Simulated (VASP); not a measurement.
# Nb7Rh8 (a cell with a defect) in VASP: a series of runs

Runs on Nb7Rh8 (a cell with a defect). Level: PBE. Tasks: single point.

All numbers are computed with VASP 6.6.1; they aren't measurements. Logs are shortened: lines on timing, memory, paths and dates and some standing lists are left out, and cuts for length are marked.

## Step 1: The structure

The cell holds a defect, 15 atoms: a = 9.026 Å, b = 5.630 Å, c = 4.811 Å, α = 90.00°, β = 90.00°, γ = 90.00°.

## Step 2: Single point, PBE

Input file INCAR:

```
SYSTEM = Nb7Rh8
PREC     = Accurate       ! precision mode
ENCUT    = 520            ! plane-wave cutoff, eV
EDIFF    = 1E-7           ! SCF threshold, eV
ISMEAR   = 0              ! smearing method
SIGMA    = 0.1            ! smearing width, eV
LREAL    = Auto         
LASPH    = .TRUE.         ! aspherical terms in the spheres
NELM     = 60             ! most SCF steps
ALGO     = Fast           ! electronic algorithm
ISIF     = 2              ! what is computed and relaxed
LWAVE    = .FALSE.        ! write WAVECAR
LCHARG   = .TRUE.         ! write CHGCAR
GGA      = PE             ! functional
LELF     = .TRUE.         ! ELF
LVHAR    = .TRUE.       
NBANDS   = 118            ! bands
```

Input file KPOINTS:

```
Automatic mesh
0
G
  2 3 3
  0 0 0
```

Input file POSCAR:

```
Nb7Rh8
1.0
    9.0259360000      0.0000000000      0.0000000000
    0.0000000000      5.6297020000      0.0000000000
    0.0000000000      0.0000000000      4.8111640000
Nb Rh
7 8
Direct
    0.1347113474      0.0000884594      1.1618660266
    0.1263174257      0.5000772687      0.2090753922
    0.3745490772      0.5002051618      0.7997723628
    0.6137782275      0.0000829529      0.1609791310
    0.8746319495      0.0002874042      0.7885353731
    0.6221138727      0.5000744267      0.2088712835
    0.8744005054      0.5002842069      0.8056364323
    0.1307336990      0.2464530094      0.6930173239
    0.3743250561      0.2449015951      0.3277930247
    0.1307023449      0.7539757877      0.6929474863
    0.3743232835      0.7552740802      0.3278187981
    0.6183058466      0.2463695236      0.6924898008
    0.8741949865      0.2445019292      0.3035234301
    0.6183350957      0.7540642471      0.6924137277
    0.8742001938      0.7557526135      0.3035512820
```

Potentials or basis: VASP PAW PBE potentials, release 64 (Nb_sv, Rh_pv).

Command:

```sh
> cat potpaw_PBE.64/Nb_sv/POTCAR potpaw_PBE.64/Rh_pv/POTCAR > POTCAR
> mpirun -np 1 vasp_std > vasp.out
```

OUTCAR:

```text
SYSTEM = Nb7Rh8
   PREC = Accurate
   ENCUT = 520
   EDIFF = 1E-7
   ISMEAR = 0
   LREAL = Auto
   LASPH = .TRUE.
   NELM = 60
   ISIF = 2
   GGA = PE

 ion  position               nearest neighbor table
   1  0.135  0.000  0.162-  10 2.65   8 2.65   9 2.69  11 2.69  15 2.81  13 2.81   2 2.82   2 2.83
                            10 2.91   8 2.91   5 2.96
   2  0.126  0.500  0.209-   9 2.72  11 2.72  13 2.73  15 2.73   8 2.73  10 2.73   1 2.82   1 2.83
                             8 2.86  10 2.87   3 2.98   7 2.99
   3  0.375  0.500  0.800-   8 2.67  12 2.67  10 2.67  14 2.67  11 2.69   9 2.69  11 2.92   9 2.92
                             6 2.98   2 2.98
   4  0.614  0.000  0.161-  14 2.65  12 2.65   9 2.69  11 2.69  15 2.81  13 2.81   6 2.83   6 2.83
                            14 2.91  12 2.91   5 2.96
   5  0.875  0.000  0.789-  13 2.71  15 2.71   8 2.73  10 2.73  12 2.74  14 2.74   7 2.82   7 2.82
                            13 2.83  15 2.83   1 2.96   4 2.96
   6  0.622  0.500  0.209-   9 2.72  11 2.72  13 2.73  12 2.73  15 2.73  14 2.73   4 2.83   4 2.83
                            12 2.87  14 2.87   3 2.98   7 2.99
   7  0.874  0.500  0.806-  14 2.77  12 2.77  10 2.77   8 2.77  15 2.79  13 2.79  15 2.81  13 2.81
                             5 2.82   5 2.82   2 2.99   6 2.99
   8  0.131  0.246  0.693-   1 2.65   3 2.67   2 2.73   5 2.73  10 2.77   7 2.77   9 2.81  10 2.86
                             2 2.86   1 2.91  13 2.98
   9  0.374  0.245  0.328-   1 2.69   4 2.69   3 2.69   6 2.72   2 2.72  11 2.76   8 2.81  12 2.82
                            11 2.87   3 2.92
  10  0.131  0.754  0.693-   1 2.65   3 2.67   2 2.73   5 2.73   7 2.77   8 2.77  11 2.81   8 2.86
                             2 2.87   1 2.91  15 2.98
  11  0.374  0.755  0.328-   1 2.69   4 2.69   3 2.69   6 2.72   2 2.72   9 2.76  10 2.81  14 2.82
                             9 2.87   3 2.92
  12  0.618  0.246  0.692-   4 2.65   3 2.67   6 2.73   5 2.74  14 2.77   7 2.77   9 2.82  14 2.86
                             6 2.87   4 2.91  13 2.97
  13  0.874  0.245  0.304-   5 2.71   6 2.73   2 2.73  15 2.75   7 2.79   1 2.81   4 2.81   7 2.81
                             5 2.83  15 2.88  12 2.97   8 2.98
  14  0.618  0.754  0.692-   4 2.65   3 2.67   6 2.73   5 2.74   7 2.77  12 2.77  11 2.82  12 2.86
                             6 2.87   4 2.91  15 2.97
  15  0.874  0.756  0.304-   5 2.71   6 2.73   2 2.73  13 2.75   7 2.79   1 2.81   4 2.81   7 2.81
                             5 2.83  13 2.88  14 2.97  10 2.98

  LATTYP: Found a simple orthorhombic cell.
 ALAT       =     4.8111640000
 B/A-ratio  =     1.1701330489
 C/A-ratio  =     1.8760399770

  Lattice vectors:

 A1 = (   0.0000000000,   0.0000000000,  -4.8111640000)
 A2 = (   0.0000000000,   5.6297020000,   0.0000000000)
 A3 = (   9.0259360000,   0.0000000000,   0.0000000000)

[... 160 lines left out ...]
  Thomas-Fermi vector in A             =   2.662158
   LORBIT       =      0    0 simple, 1 ext, 2 COOP (PROOUT), +10 PAW based schemes
   GGA     = PE    functional components
   LHFCALC =     F    Hartree Fock is set to
   AEXX    =    0.0000 exact exchange contribution
   IVDW    =     0    specifies the selected vdW correction
   LEPSILON=     F    determine dielectric tensor
   LRPA    =     F    only Hartree local field effects (RPA)
 non-spin polarized calculation
 RMM-DIIS sequential band-by-band and
 Gauss-broadening in eV      SIGMA  =   0.10
  energy-cutoff  :      520.00
  volume of cell :      244.47
 maximum number of plane-waves:      6600
 NGX is ok and might be reduce to    70
   NGX = 33   NGY = 21   NGZ = 17

 number of electron     210.9999979 magnetization

 Free energy of the ion-electron system (eV)
  ---------------------------------------------------
  ext. energy  EPLUGINS =         0.00000000
  ---------------------------------------------------
  free energy    TOTEN  =      -134.02926075 eV

  energy without entropy =     -133.93734610  energy(sigma->0) =     -133.98330343

 E-fermi :  11.2143     XC(G=0): -12.9320

 val. band max:       11.1995660202   @ k =   0.5000   0.3333   0.0000
 cond. band min:      11.2265553231   @ k =   0.0000   0.3333   0.0000
 fundamental gap:      0.0269893029
 Fermi energy:        11.2142982833

 k-point     1 :       0.0000    0.0000    0.0000
  band No.  band energies     occupation
      1     -44.0345      2.00000
      2     -43.8603      2.00000
      3     -43.8525      2.00000
      4     -43.7887      2.00000
      5     -43.7195      2.00000
      6     -43.7142      2.00000
[... 1189 lines left out ...]
    116      12.7501      0.00000
    117      12.8409      0.00000
 [bands above 117 left out]

------------------------ aborting loop because EDIFF is reached ----------------------------------------

  FORCE on cell =-STRESS in cart. coord.  units (eV):
  Direction    XX          YY          ZZ          XY          YZ          ZX
  --------------------------------------------------------------------------------------
  -------------------------------------------------------------------------------------
  Total        2.6529662      2.1575149      4.0271682     -0.0035859     -0.0089894     -0.0142193
  in kB       17.3865925     14.1395817     26.3926220     -0.0235008     -0.0589133     -0.0931879
  external PRESSURE =      19.3062654 kB  Pullay stress =       0.0000000 kB

 VOLUME and BASIS-vectors are now :
 -----------------------------------------------------------------------------
  energy-cutoff  :      520.00
  volume of cell :      244.47
      direct lattice vectors                 reciprocal lattice vectors
     9.025936000  0.000000000  0.000000000     0.110791834  0.000000000  0.000000000
     0.000000000  5.629702000  0.000000000     0.000000000  0.177629295  0.000000000
     0.000000000  0.000000000  4.811164000     0.000000000  0.000000000  0.207849909

 POSITION                                       TOTAL-FORCE (eV/Angst)
 -----------------------------------------------------------------------------------
      1.21590      0.00050      0.77876        -0.007920     -0.000228      0.006273
      1.14013      2.81529      1.00590         0.003100      0.000857      0.003320
      3.38066      2.81601      3.84784         0.000102      0.000305      0.002741
      5.53992      0.00047      0.77450         0.008405     -0.000635      0.005565
      7.89437      0.00162      3.79377         0.000377     -0.000372      0.001536
      5.61516      2.81527      1.00491        -0.001864      0.000859      0.004928
      7.89228      2.81645      3.87605         0.002299     -0.000920      0.002842
      1.17999      1.38746      3.33422        -0.007850      0.006415     -0.001084
      3.37863      1.37872      1.57707        -0.000769      0.002946     -0.003851
      1.17971      4.24466      3.33388        -0.007075     -0.007342     -0.000962
      3.37862      4.25197      1.57719        -0.000942     -0.002319     -0.004940
      5.58079      1.38699      3.33168         0.007014      0.005740     -0.001067
      7.89043      1.37647      1.46030        -0.000527      0.003684     -0.006974
      5.58105      4.24516      3.33132         0.006336     -0.006784     -0.000270
      7.89048      4.25466      1.46044        -0.000686     -0.002207     -0.008057
 -----------------------------------------------------------------------------------
    total drift:                               -0.008671      0.000206     -0.006893

  FREE ENERGIE OF THE ION-ELECTRON SYSTEM (eV)
  ---------------------------------------------------
  free  energy   TOTEN  =      -134.0292607529 eV

  energy  without entropy=     -133.9373460981  energy(sigma->0) =     -133.98330343
```

It took 21 min on 1 thread of AMD EPYC 9R45 (Zen 5), shared host; peak memory 0.39 GiB.

Results:

* Free energy: -134.0293 eV
* Pressure: 1.9 GPa
* Largest force: 0.010 eV/Å
* Band gap on the k mesh: none (metal or under the smearing width)

Forces on the atoms (eV/Å):
```
Nb  -0.008  0.000  0.006
Nb   0.003  0.001  0.003
Nb   0.000  0.000  0.003
Nb   0.008 -0.001  0.006
Nb   0.000  0.000  0.002
Nb  -0.002  0.001  0.005
Nb   0.002 -0.001  0.003
Rh  -0.008  0.006 -0.001
Rh  -0.001  0.003 -0.004
Rh  -0.007 -0.007 -0.001
Rh  -0.001 -0.002 -0.005
Rh   0.007  0.006 -0.001
Rh  -0.001  0.004 -0.007
Rh   0.006 -0.007  0.000
Rh  -0.001 -0.002 -0.008
```

Caveat: the k mesh is coarse (spacing up to 0.44 Å⁻¹), so the values aren't converged.

## Step 3: Single point, PBE

Input file INCAR:

```
SYSTEM = Nb7Rh8
ALGO = Fast
EDIFF = 1E-6
ENCUT = 520
GGA = PE
ISIF = 2
ISMEAR = 0
LASPH = .True.
LCHARG = .False.
LREAL = Auto
LWAVE = .False.
NBANDS = 118
NELM = 100
PREC = Accurate
SIGMA = 0.1
```

Input file KPOINTS:

```
k-points
0
Gamma
  2 3 3
  0 0 0
```

Input file POSCAR:

```
Nb7Rh8
1.0
    9.0259360000      0.0000000000      0.0000000000
    0.0000000000      5.6297020000      0.0000000000
    0.0000000000      0.0000000000      4.8111640000
Nb Rh
7 8
Direct
    0.3645912180      0.0006254327      0.8360660747
    0.1241727174      0.5004907897      0.1993956140
    0.3714731636      0.5006268538      0.7884480762
    0.6241516669      0.0003939818      0.2097188955
    0.8838950332      0.0006280972      0.8362383822
    0.6240867429      0.5004087250      0.1911778522
    0.8770534158      0.5006320050      0.7884819557
    0.1242337637      0.2450841981      0.6702344796
    0.3680068195      0.2468292283      0.3049272484
    0.1242352040      0.7561943776      0.6699927502
    0.3680072626      0.7541472000      0.3048374572
    0.6242613508      0.2453366093      0.6939721864
    0.8802954065      0.2468391755      0.3050091412
    0.6242686631      0.7557774817      0.6940147956
    0.8802940770      0.7541509302      0.3049241306
```

Potentials or basis: VASP PAW PBE potentials, release 64 (Nb_sv, Rh_pv).

Command:

```sh
> cat potpaw_PBE.64/Nb_sv/POTCAR potpaw_PBE.64/Rh_pv/POTCAR > POTCAR
> mpirun -np 1 vasp_std > vasp.out
```

It took 9.8 min on 1 thread of AMD EPYC 9R45 (Zen 5), shared host; peak memory 0.4 GiB.

It converged, with:

```yaml
Free_energy: -134.0293 eV
Pressure: 2.0 GPa
Largest_force: 0.014 eV/Å
Band_gap_on_the_k_mesh: none (metal or under the smearing width)
```

Forces in eV/Å, atoms in the order of the input:
```
Nb   0.006 -0.001 -0.006
Nb  -0.001  0.000 -0.014
Nb   0.001  0.000  0.002
Nb  -0.001  0.001 -0.003
Nb  -0.005 -0.001 -0.005
Nb   0.005  0.000  0.003
Nb  -0.003  0.000  0.003
Rh  -0.003  0.000  0.003
Rh   0.007  0.001 -0.001
Rh  -0.002  0.002  0.009
Rh   0.007  0.000 -0.002
Rh   0.000  0.002  0.007
Rh  -0.005 -0.002 -0.001
Rh   0.001 -0.001  0.008
Rh  -0.006  0.000 -0.002
```

Stress tensor (GPa, compression positive):
```
 1.81  0.00  0.00
 0.00  1.43 -0.01
 0.00 -0.01  2.63
```

Levels at points of the mesh, in eV from the Fermi level:
```csv
k point,band 104,band 105,band 106,band 107,band 108,band 109
"(0.00, 0.00, 0.00)",-0.56,-0.49,-0.21,-0.13,0.20,0.25
"(0.50, 0.00, 0.00)",-0.72,-0.68,-0.47,-0.17,0.38,0.59
```

Caveat: the k mesh is coarse (spacing up to 0.44 Å⁻¹), so the values aren't converged.

## Step 4: Single point, PBE

Input file INCAR:

```
SYSTEM = Nb7Rh8
PREC     = Accurate       ! precision mode
ENCUT    = 520            ! plane-wave cutoff, eV
EDIFF    = 1E-6           ! SCF threshold, eV
ISMEAR   = 0              ! smearing method
SIGMA    = 0.1            ! smearing width, eV
LREAL    = Auto         
LASPH    = .TRUE.         ! aspherical terms in the spheres
NELM     = 80             ! most SCF steps
ALGO     = Fast           ! electronic algorithm
ISIF     = 2              ! what is computed and relaxed
LWAVE    = .FALSE.        ! write WAVECAR
LCHARG   = .FALSE.        ! write CHGCAR
GGA      = PE             ! functional
NBANDS   = 118            ! bands
```

Input file KPOINTS:

```
regular mesh
0
G
  2 3 3
  0 0 0
```

Input file POSCAR:

```
Nb7Rh8
1.0
    9.0259360000      0.0000000000      0.0000000000
    0.0000000000      5.6297020000      0.0000000000
    0.0000000000      0.0000000000      4.8111640000
Nb Rh
7 8
Direct
    0.3112653358      0.0004485140      0.8960093649
    0.1192210980      0.5004557968      0.1668170114
    0.3888888643      0.5004449614      0.8226938429
    0.6137849858      0.0004502903      0.1582382143
    0.9047011856      0.0004478035      0.8408054683
    0.6266714056      0.5004458495      0.2198937721
    0.8574678571      0.5004474482      0.7968258825
    0.1195674332      0.2584015992      0.6575408778
    0.3710462826      0.2478815042      0.3385280568
    0.1195668793      0.7424996918      0.6575415014
    0.3710460610      0.7530087738      0.3385243155
    0.6221075576      0.2370789786      0.6910510637
    0.8768676179      0.2420367899      0.3073164831
    0.6221068928      0.7638136086      0.6910500245
    0.8768662884      0.7588604157      0.3073160674
```

Command:

```sh
> cat potpaw_PBE.64/Nb_sv/POTCAR potpaw_PBE.64/Rh_pv/POTCAR > POTCAR
> mpirun -np 1 vasp_std > vasp.out
```

Run time: 10 min. Hardware: 1 thread of AMD EPYC 9R45 (Zen 5), shared host; peak memory 0.4 GiB.

The run converged. Its results:

- Free energy: -133.9261 eV
- Pressure: 2.1 GPa
- Largest force: 0.687 eV/Å
- Band gap on the k mesh: none (metal or under the smearing width)

Forces on the atoms (eV/Å):
```
Nb   0.519  0.000 -0.450
Nb   0.065  0.000  0.028
Nb  -0.046  0.000 -0.044
Nb   0.097 -0.001  0.061
Nb  -0.006  0.000  0.025
Nb  -0.084  0.001  0.090
Nb  -0.107 -0.001  0.035
Rh  -0.057  0.012  0.091
Rh  -0.081 -0.036 -0.031
Rh  -0.057 -0.011  0.092
Rh  -0.080  0.036 -0.030
Rh  -0.068 -0.020  0.045
Rh  -0.014  0.019  0.023
Rh  -0.068  0.019  0.045
Rh  -0.014 -0.019  0.022
```

Stress tensor (GPa, compression positive):
```
1.74 0.00 0.63
0.00 0.36 0.00
0.63 0.00 4.17
```

Levels at points of the mesh, in eV from the Fermi level:
| k point | band 103 | band 104 | band 105 | band 106 | band 107 | band 108 | band 109 | band 110 |
| --- | --- | --- | --- | --- | --- | --- | --- | --- |
| (0.00, 0.00, 0.00) | -0.61 | -0.50 | -0.32 | -0.24 | 0.09 | 0.11 | 0.27 | 0.40 |
| (0.50, 0.00, 0.00) | -0.69 | -0.61 | -0.55 | -0.34 | -0.06 | 0.27 | 0.32 | 0.42 |

Caveat: the k mesh is coarse (spacing up to 0.44 Å⁻¹), so the values aren't converged.
